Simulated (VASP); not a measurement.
A run of VASP 6.6.1:

Contents of INCAR:

```
SYSTEM = Ga3Sn
ALGO     = Normal         ! electronic algorithm
EDIFF    = 1E-7           ! SCF threshold, eV
ENCUT    = 520            ! plane-wave cutoff, eV
GGA      = PS             ! functional
ISIF     = 2              ! what is computed and relaxed
ISMEAR   = -1             ! smearing method
LASPH    = .TRUE.         ! aspherical terms in the spheres
LCHARG   = .FALSE.        ! write CHGCAR
LREAL    = .FALSE.        ! projectors in reciprocal space
LWAVE    = .FALSE.        ! write WAVECAR
NBANDS   = 34             ! bands
NELM     = 100            ! most SCF steps
PREC     = Accurate       ! precision mode
SIGMA    = 0.1            ! smearing width, eV
```

Contents of KPOINTS:

```
k-points
0
G
  5 5 5
  0 0 0
```

POSCAR

```
Ga3Sn
1.0
    4.3458750884      0.0000000000      0.0000000000
    0.0000000000      4.3458750884      0.0000000000
    0.0000000000      0.0000000000      4.3458750884
Ga Sn
3 1
Direct
    0.0000000000      0.5000000000      0.5000000000
    0.5000000000      0.0000000000      0.5000000000
    0.5000000000      0.5000000000      0.0000000000
    0.0000000000      0.0000000000      0.0000000000
```

Potentials or basis: VASP PAW PBE potentials, release 64 (Ga_d, Sn_d).

Command:

```sh
$ cat potpaw_PBE.64/Ga_d/POTCAR potpaw_PBE.64/Sn_d/POTCAR > POTCAR
$ mpirun -np 1 vasp_std > vasp.out
```

Hardware: 1 thread of Intel(R) Xeon(R) Platinum 8488C (Sapphire Rapids), on a shared host.

Estimate the wall time of this run.

Run time: 19 s on 1 thread of Intel(R) Xeon(R) Platinum 8488C (Sapphire Rapids) (shared host), peak memory 0.17 GiB. Counts: scf iterations 13, k points 10.
